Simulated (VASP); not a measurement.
# LiMg (P4/mmm) in VASP: a series of runs

The runs below take LiMg through single point, with r2SCAN.

Program: VASP 6.6.1. These are calculated values, not measurements. Logs are shortened: lines on timing, memory, paths and dates and some standing lists are left out, and cuts for length are marked.

## (1) The cell of the first run

It takes space group P4/mmm (No. 123, tetragonal). The conventional cell has a = 3.378 Å, b = 3.378 Å, c = 3.553 Å, α = 90.00°, β = 90.00°, γ = 90.00°. Li (site symmetry 4/mmm) has 8 Mg at 2.98 Å and 6 Li at 3.38 to 3.55 Å within 3.9 Å. Within 3.9 Å of Mg (site symmetry 4/mmm) lie 8 Li at 2.98 Å and 6 Mg at 3.38 to 3.55 Å.

## (2) Single point, r2SCAN

POSCAR reads:

```
LiMg
1.0
    3.3781850000      0.0000000000      0.0000000000
    0.0000000000      3.3781850000      0.0000000000
    0.0000000000      0.0000000000      3.5526100000
Li Mg
1 1
Direct
    0.0000000000      0.0000000000      0.0000000000
    0.5000000000      0.5000000000      0.5000000000
```

INCAR.step1 reads:

```
PREC = Accurate
ENCUT = 830
ISMEAR = -1
SIGMA = 0.1
LREAL = False
LASPH = True
NELM = 120
NBANDS = 10
GGA = PE
ALGO = Normal
EDIFF = 1E-5
LWAVE = True
LCHARG = False
GGA_COMPAT = False
```

INCAR.step2 reads:

```
PREC = Accurate
ENCUT = 830
EDIFF = 1E-6
ISMEAR = -1
SIGMA = 0.1
LREAL = False
LASPH = True
NELM = 120
ALGO = Normal
ISIF = 2
LWAVE = False
LCHARG = False
METAGGA = R2SCAN
LMIXTAU = True
NBANDS = 10
ISTART = 1
GGA_COMPAT = False
```

KPOINTS reads:

```
regular mesh
0
Gamma
  5 5 5
```

Potentials or basis: VASP PAW PBE potentials, release 64 (Li_sv, Mg).

Run with:

```console
$ cat potpaw_PBE.64/Li_sv/POTCAR potpaw_PBE.64/Mg/POTCAR > POTCAR
$ cp INCAR.step1 INCAR
$ mpirun -np 1 vasp_std > vasp.out
$ cp INCAR.step2 INCAR
$ mpirun -np 1 vasp_std > vasp.out
```

OUTCAR:

```text
PREC = Accurate
   ENCUT = 830
   EDIFF = 1E-6
   ISMEAR = -1
   LREAL = False
   LASPH = True
   NELM = 120
   ISIF = 2
   METAGGA = R2SCAN
   ISTART = 1

 ion  position               nearest neighbor table
   1  0.000  0.000  0.000-   2 2.98   2 2.98   2 2.98   2 2.98   2 2.98   2 2.98   2 2.98   2 2.98

   2  0.500  0.500  0.500-   1 2.98   1 2.98   1 2.98   1 2.98   1 2.98   1 2.98   1 2.98   1 2.98

  LATTYP: Found a simple tetragonal cell.
 ALAT       =     3.3781850000
 C/A-ratio  =     1.0516327555

  Lattice vectors:

 A1 = (   3.3781850000,   0.0000000000,   0.0000000000)
 A2 = (   0.0000000000,   3.3781850000,   0.0000000000)
 A3 = (   0.0000000000,   0.0000000000,   3.5526100000)

Analysis of symmetry for initial positions (statically):
=====================================================================
 Subroutine PRICEL returns:
 Original cell was already a primitive cell.

 Routine SETGRP: Setting up the symmetry group for a
 simple tetragonal supercell.

 Subroutine GETGRP returns: Found 16 space group operations
 (whereof 16 operations were pure point group operations)
 out of a pool of 16 trial point group operations.

The static configuration has the point symmetry D_4h.

Analysis of symmetry for dynamics (positions and initial velocities):
=====================================================================
 Subroutine PRICEL returns:
 Original cell was already a primitive cell.

 Routine SETGRP: Setting up the symmetry group for a
 simple tetragonal supercell.

 Subroutine GETGRP returns: Found 16 space group operations
 (whereof 16 operations were pure point group operations)
 out of a pool of 16 trial point group operations.

The dynamic configuration has the point symmetry D_4h.

 Subroutine INISYM returns: Found 16 space group operations
 (whereof 16 operations are pure point group operations),
 and found     1 'primitive' translations

----------------------------------------------------------------------------------------

                                     Primitive cell

  volume of cell :      40.5429

  direct lattice vectors                    reciprocal lattice vectors
     3.378185000  0.000000000  0.000000000     0.296016944  0.000000000  0.000000000
     0.000000000  3.378185000  0.000000000     0.000000000  0.296016944  0.000000000
     0.000000000  0.000000000  3.552610000     0.000000000  0.000000000  0.281483191

  length of vectors
     3.378185000  3.378185000  3.552610000     0.296016944  0.296016944  0.281483191

  position of ions in fractional coordinates (direct lattice)
     0.000000000  0.000000000  0.000000000
     0.500000000  0.500000000  0.500000000

  ion indices of the primitive-cell ions
   primitive index   ion index
                 1           1
                 2           2

----------------------------------------------------------------------------------------

 KPOINTS: regular mesh

Automatic generation of k-mesh.
 Grid dimensions read from file:
 generate k-points for:    5    5    5

 Generating k-lattice:

  Cartesian coordinates                     Fractional coordinates (reciprocal lattice)
     0.059203389  0.000000000  0.000000000     0.200000000  0.000000000  0.000000000
     0.000000000  0.059203389  0.000000000     0.000000000  0.200000000  0.000000000
     0.000000000  0.000000000  0.056296638     0.000000000  0.000000000  0.200000000

  Length of vectors
     0.059203389  0.059203389  0.056296638

  Shift w.r.t. Gamma in fractional coordinates (k-lattice)
     0.000000000  0.000000000  0.000000000

 Subroutine IBZKPT returns following result:
 ===========================================

 Found     18 irreducible k-points:

 Following reciprocal coordinates:
            Coordinates               Weight
  0.000000  0.000000  0.000000      1.000000
  0.200000  0.000000  0.000000      4.000000
  0.400000  0.000000  0.000000      4.000000
  0.200000  0.200000  0.000000      4.000000
  0.400000  0.200000  0.000000      8.000000
  0.400000  0.400000  0.000000      4.000000
[... 10 lines left out ...]
  0.400000  0.200000  0.400000     16.000000
  0.400000  0.400000  0.400000      8.000000
   k-points           NKPTS =     18   k-points in BZ     NKDIM =     18   number of bands    NBANDS=     10
   number of dos      NEDOS =    301   number of ions     NIONS =      2
   total plane-waves  NPLWV =  36864
   dimension x,y,z NGX =    32 NGY =   32 NGZ =   36
   dimension x,y,z NGXF=    64 NGYF=   64 NGZF=   72
   ions per type =               1   1
   NGX,Y,Z   is equivalent  to a cutoff of  15.75, 15.75, 16.85 a.u.
   NGXF,Y,Z  is equivalent  to a cutoff of  31.50, 31.50, 33.69 a.u.
 SYSTEM =  unknown system
   PREC   = accura    normal or accurate (medium, high low for compatibility)
   ISTART =      1    job   : 0-new  1-cont  2-samecut
   ICHARG =      0    charge: 1-file 2-atom 10-const
   ISPIN  =      1    spin polarized calculation?
   LNONCOLLINEAR =      F non collinear calculations
   LSORBIT =      F    spin-orbit coupling
   LASPH  =      T    aspherical Exc in radial PAW
   ENCUT  =  830.0 eV  61.00 Ry    7.81 a.u.   7.94  7.94  8.35*2*pi/ulx,y,z
   NELM   =    120;   NELMIN=  2; NELMDL=  0     # of ELM steps
   EDIFF  = 0.1E-05   stopping-criterion for ELM
   LREAL  =      F    real-space projection
   EDIFFG = 0.1E-04   stopping-criterion for IOM
   NSW    =      0    number of steps for IOM
   IBRION =     -1    ionic relax: 0-MD 1-quasi-New 2-CG
   NFREE  =      0    steps in history (QN), initial steepest desc. (CG)
   ISIF   =      2    stress and relaxation
   ISYM   =      2    0-nonsym 1-usesym 2-fastsym
   POTIM  = 0.5000    time-step for ionic-motion
   TEBEG  =    0.0;   TEEND  =   0.0 temperature during run
   PSTRESS=    0.0 pullay stress
   NELECT =       5.0000    total number of electrons
   NUPDOWN=      -1.0000    fix difference up-down
   EMIN   =  10.00;   EMAX   =-10.00  energy-range for DOS
   EFERMI =   0.00;   METHOD = LEGACY
   ISMEAR =    -1;   SIGMA  =   0.10  broadening in eV -4-tet -1-fermi 0-gaus
   EFERMI_NEDOS =   21; number of points for ismear=-14 and -15
   IALGO  =     38    algorithm
   IMIX   =      4    mixing-type and parameters
     AMIX     =   0.40;   BMIX     =  1.00
     AMIX_MAG =   1.60;   BMIX_MAG =  1.00
  volume/ion in A,a.u.               =      20.27       136.80
  Fermi-wavevector in a.u.,A,eV,Ry     =   0.814879  1.539899  9.034657  0.664029
  Thomas-Fermi vector in A             =   1.924866
   LORBIT       =      0    0 simple, 1 ext, 2 COOP (PROOUT), +10 PAW based schemes
   METAGGA = R2SCAN    functional components
   LHFCALC =     F    Hartree Fock is set to
   AEXX    =    0.0000 exact exchange contribution
   IVDW    =     0    specifies the selected vdW correction
   LEPSILON=     F    determine dielectric tensor
   LRPA    =     F    only Hartree local field effects (RPA)
 non-spin polarized calculation
  energy-cutoff  :      830.00
  volume of cell :       40.54
 maximum number of plane-waves:      2219
 NGX is ok and might be reduce to    32
   NGX = 15   NGY = 15   NGZ = 17

 number of electron       5.0000002 magnetization

 Free energy of the ion-electron system (eV)
  ---------------------------------------------------
  ext. energy  EPLUGINS =         0.00000000
  ---------------------------------------------------
  free energy    TOTEN  =        -6.66308250 eV

  energy without entropy =       -6.63344686  energy(sigma->0) =       -6.64826468

 E-fermi :   1.6219     XC(G=0):  -8.5406

 val. band max:        1.5760638270   @ k =   0.4000   0.4000   0.0000
 cond. band min:       1.8326661061   @ k =   0.4000   0.2000   0.4000
 fundamental gap:      0.2566022791
 Fermi energy:         1.6218692057

 k-point     1 :       0.0000    0.0000    0.0000
  band No.  band energies     occupation
      1     -45.8439      2.00000
      2      -4.1559      2.00000
      3       6.4223      0.00000
      4       7.6042      0.00000
      5       7.7082      0.00000
      6       7.7082      0.00000
      7       8.2728      0.00000
      8      14.5432      0.00000
      9      18.8315      0.00000
     10      18.8734      0.00000

 k-point     2 :       0.2000    0.0000    0.0000
  band No.  band energies     occupation
      1     -45.8431      2.00000
      2      -3.6587      2.00000
      3       3.8235      0.00000
      4       6.9331      0.00000
      5       8.2129      0.00000
      6       8.2824      0.00000
      7      11.7646      0.00000
      8      14.7505      0.00000
      9      15.4007      0.00000
     10      15.9545      0.00000

 k-point     3 :       0.4000    0.0000    0.0000
  band No.  band energies     occupation
      1     -45.8419      2.00000
      2      -2.2362      2.00000
      3       0.5397      1.99996
      4       8.4269      0.00000
      5       9.6765      0.00000
      6       9.7965      0.00000
      7      11.2233      0.00000
      8      12.5096      0.00000
      9      13.0795      0.00000
     10      13.3959      0.00000

 k-point     4 :       0.2000    0.2000    0.0000
  band No.  band energies     occupation
      1     -45.8424      2.00000
      2      -3.1587      2.00000
      3       3.7100      0.00000
      4       5.1302      0.00000
      5       7.4466      0.00000
      6      10.2791      0.00000
      7      12.1741      0.00000
      8      14.1325      0.00000
      9      15.0064      0.00000
     10      15.5883      0.00000
[... 144 lines left out ...]
 k-point    16 :       0.2000    0.2000    0.4000
  band No.  band energies     occupation
      1     -45.8412      2.00000
      2      -1.4328      2.00000
      3       1.0248      1.99491
      4       5.6423      0.00000
      5       7.5883      0.00000
      6       8.0526      0.00000
      7       9.7469      0.00000
      8      14.0521      0.00000
      9      15.7904      0.00000
     10      16.4162      0.00000

 k-point    17 :       0.4000    0.2000    0.4000
  band No.  band energies     occupation
      1     -45.8400      2.00000
      2       0.0608      2.00000
      3       1.8327      0.21665
      4       3.4732      0.00000
      5       5.3049      0.00000
      6       8.3818      0.00000
      7       9.8923      0.00000
      8      11.6052      0.00000
      9      13.0941      0.00000
     10      18.6678      0.00000

 k-point    18 :       0.4000    0.4000    0.4000
  band No.  band energies     occupation
      1     -45.8388      2.00000
      2       1.5507      1.34164
      3       3.4122      0.00000
      4       3.5095      0.00000
      5       5.7524      0.00000
      6       5.9401      0.00000
      7       6.2228      0.00000
      8       9.0038      0.00000
      9      11.0275      0.00000
     10      22.5658      0.00000

------------------------ aborting loop because EDIFF is reached ----------------------------------------

  FORCE on cell =-STRESS in cart. coord.  units (eV):
  Direction    XX          YY          ZZ          XY          YZ          ZX
  --------------------------------------------------------------------------------------
  -------------------------------------------------------------------------------------
  Total        0.0612378      0.0612378     -0.3560512      0.0000000      0.0000000      0.0000000
  in kB        2.4200034      2.4200034    -14.0704709      0.0000000      0.0000000      0.0000000
  external PRESSURE =      -3.0768213 kB  Pullay stress =       0.0000000 kB

 VOLUME and BASIS-vectors are now :
 -----------------------------------------------------------------------------
  energy-cutoff  :      830.00
  volume of cell :       40.54
      direct lattice vectors                 reciprocal lattice vectors
     3.378185000  0.000000000  0.000000000     0.296016944  0.000000000  0.000000000
     0.000000000  3.378185000  0.000000000     0.000000000  0.296016944  0.000000000
     0.000000000  0.000000000  3.552610000     0.000000000  0.000000000  0.281483191

 POSITION                                       TOTAL-FORCE (eV/Angst)
 -----------------------------------------------------------------------------------
      0.00000      0.00000      0.00000         0.000000      0.000000      0.000000
      1.68909      1.68909      1.77631         0.000000      0.000000      0.000000
 -----------------------------------------------------------------------------------
    total drift:                               -0.000000      0.000000      0.000000

  FREE ENERGIE OF THE ION-ELECTRON SYSTEM (eV)
  ---------------------------------------------------
  free  energy   TOTEN  =        -6.6630825028 eV

  energy  without entropy=       -6.6334468590  energy(sigma->0) =       -6.64826468
```

It took 34 s on 1 thread of Intel Xeon (Emerald Rapids), shared host; peak memory 0.2 GiB.

Results:

```yaml
Free_energy: -6.6631 eV
Pressure: -0.3 GPa
Band_gap_on_the_k_mesh: zero (an odd number of electrons rules out a gap without spin polarisation)
```

Stress tensor (GPa, compression positive):
```
 0.24  0.00  0.00
 0.00  0.24  0.00
 0.00  0.00 -1.41
```

Caveat: the k points lie up to 0.37 Å⁻¹ apart, too coarse for converged energies and pressures of a metal; the PAW data sets were made with another functional, which shifts forces and pressure a little.

## (3) Single point, r2SCAN

POSCAR is that of step 2.

INCAR.step1 reads:

```
SYSTEM = LiMg
PREC = Accurate
ENCUT = 830
ISMEAR = -1
SIGMA = 0.1
LREAL = .FALSE.
LASPH = .TRUE.
NELM = 120
NBANDS = 10
GGA = PE
ALGO = Normal
EDIFF = 1E-5
LWAVE = .TRUE.
LCHARG = .FALSE.
GGA_COMPAT = .FALSE.
```

INCAR.step2 reads:

```
SYSTEM = LiMg
PREC = Accurate
ENCUT = 830
EDIFF = 1E-6
ISMEAR = -1
SIGMA = 0.1
LREAL = .FALSE.
LASPH = .TRUE.
NELM = 120
ALGO = Normal
ISIF = 2
LWAVE = .FALSE.
LCHARG = .TRUE.
METAGGA = R2SCAN
LMIXTAU = .TRUE.
LELF = .TRUE.
LVHAR = .TRUE.
NBANDS = 10
ISTART = 1
GGA_COMPAT = .FALSE.
```

KPOINTS reads:

```
Automatic mesh
0
G
  2 2 2
  0 0 0
```

Potentials or basis: VASP PAW PBE potentials, release 64 (Li_sv, Mg).

Run with:

```console
$ cat potpaw_PBE.64/Li_sv/POTCAR potpaw_PBE.64/Mg/POTCAR > POTCAR
$ cp INCAR.step1 INCAR
$ mpirun -np 1 vasp_std > vasp.out
$ cp INCAR.step2 INCAR
$ mpirun -np 1 vasp_std > vasp.out
```

OUTCAR:

```text
SYSTEM = LiMg
   PREC = Accurate
   ENCUT = 830
   EDIFF = 1E-6
   ISMEAR = -1
   LREAL = .FALSE.
   LASPH = .TRUE.
   NELM = 120
   ISIF = 2
   METAGGA = R2SCAN
   ISTART = 1

 ion  position               nearest neighbor table
   1  0.000  0.000  0.000-   2 2.98   2 2.98   2 2.98   2 2.98   2 2.98   2 2.98   2 2.98   2 2.98

   2  0.500  0.500  0.500-   1 2.98   1 2.98   1 2.98   1 2.98   1 2.98   1 2.98   1 2.98   1 2.98

  LATTYP: Found a simple tetragonal cell.
 ALAT       =     3.3781850000
 C/A-ratio  =     1.0516327555

  Lattice vectors:

 A1 = (   3.3781850000,   0.0000000000,   0.0000000000)
 A2 = (   0.0000000000,   3.3781850000,   0.0000000000)
 A3 = (   0.0000000000,   0.0000000000,   3.5526100000)

Analysis of symmetry for initial positions (statically):
=====================================================================
 Subroutine PRICEL returns:
 Original cell was already a primitive cell.

 Routine SETGRP: Setting up the symmetry group for a
 simple tetragonal supercell.

[... 152 lines left out ...]
 Fermi energy:         1.3517100866

 k-point     1 :       0.0000    0.0000    0.0000
  band No.  band energies     occupation
      1     -45.7565      2.00000
      2      -4.1206      2.00000
      3       6.4084      0.00000
      4       7.5914      0.00000
      5       7.7093      0.00000
      6       7.7093      0.00000
      7       8.2344      0.00000
      8      14.6575      0.00000
      9      18.7770      0.00000
     10      18.8207      0.00000
[... 53 lines left out ...]
 k-point     6 :       0.5000    0.5000    0.5000
  band No.  band energies     occupation
      1     -45.7509      2.00000
      2       4.2600      0.00000
      3       4.2600      0.00000
      4       4.2878      0.00000
      5       4.3967      0.00000
      6       4.3967      0.00000
      7       4.6600      0.00000
      8       6.9957      0.00000
      9      10.6100      0.00000
     10      25.0641      0.00000

------------------------ aborting loop because EDIFF is reached ----------------------------------------

  FORCE on cell =-STRESS in cart. coord.  units (eV):
  Direction    XX          YY          ZZ          XY          YZ          ZX
  --------------------------------------------------------------------------------------
  -------------------------------------------------------------------------------------
  Total       -0.4384415     -0.4384415     -0.3854297      0.0000000      0.0000000      0.0000000
  in kB      -17.3263821    -17.3263821    -15.2314558      0.0000000      0.0000000      0.0000000
  external PRESSURE =     -16.6280733 kB  Pullay stress =       0.0000000 kB

 VOLUME and BASIS-vectors are now :
 -----------------------------------------------------------------------------
  energy-cutoff  :      830.00
  volume of cell :       40.54
      direct lattice vectors                 reciprocal lattice vectors
     3.378185000  0.000000000  0.000000000     0.296016944  0.000000000  0.000000000
     0.000000000  3.378185000  0.000000000     0.000000000  0.296016944  0.000000000
     0.000000000  0.000000000  3.552610000     0.000000000  0.000000000  0.281483191

 POSITION                                       TOTAL-FORCE (eV/Angst)
 -----------------------------------------------------------------------------------
      0.00000      0.00000      0.00000         0.000000      0.000000      0.000000
      1.68909      1.68909      1.77631         0.000000      0.000000      0.000000
 -----------------------------------------------------------------------------------
    total drift:                               -0.000000      0.000000      0.000000

  FREE ENERGIE OF THE ION-ELECTRON SYSTEM (eV)
  ---------------------------------------------------
  free  energy   TOTEN  =        -6.3093476308 eV

  energy  without entropy=       -6.2549718616  energy(sigma->0) =       -6.28215975
```

OSZICAR.step1:

```text
N       E                     dE             d eps       ncg     rms          rms(c)
DAV:   1     0.438175299672E+01    0.43818E+01   -0.18388E+03   120   0.535E+02
DAV:   2    -0.299613402168E+01   -0.73779E+01   -0.67162E+01   156   0.704E+01
DAV:   3    -0.325877620775E+01   -0.26264E+00   -0.25988E+00   162   0.960E+00
DAV:   4    -0.326484039947E+01   -0.60642E-02   -0.60553E-02   172   0.148E+00
DAV:   5    -0.326510568762E+01   -0.26529E-03   -0.26529E-03   168   0.213E-01    0.120E+00
DAV:   6    -0.320726459096E+01    0.57841E-01   -0.12173E-02   134   0.453E-01    0.757E-01
DAV:   7    -0.316630573846E+01    0.40959E-01   -0.41524E-02   130   0.777E-01    0.549E-02
DAV:   8    -0.316657662041E+01   -0.27088E-03   -0.35424E-03   168   0.312E-01    0.330E-02
DAV:   9    -0.316656619961E+01    0.10421E-04   -0.75377E-05   156   0.450E-02    0.125E-02
DAV:  10    -0.316656581539E+01    0.38422E-06   -0.10392E-05   132   0.243E-02
   1 F= -.31665658E+01 E0= -.31370756E+01  d E =-.589803E-01
```

Run time: 22 s. Hardware: 1 thread of Intel Xeon 8481C, shared host; peak memory 0.2 GiB.

What came out:

```yaml
Free_energy: -6.3093 eV
Pressure: -1.7 GPa
Band_gap_on_the_k_mesh: zero (an odd number of electrons rules out a gap without spin polarisation)
```

Stress tensor (GPa, compression positive):
```
-1.73  0.00  0.00
 0.00 -1.73  0.00
 0.00  0.00 -1.52
```

Caveat: the k points lie up to 0.93 Å⁻¹ apart, too coarse for converged energies and pressures of a metal; the PAW data sets were made with another functional, which shifts forces and pressure a little.

The gap in the log of VASP goes by the Fermi energy; the results here count the filled bands.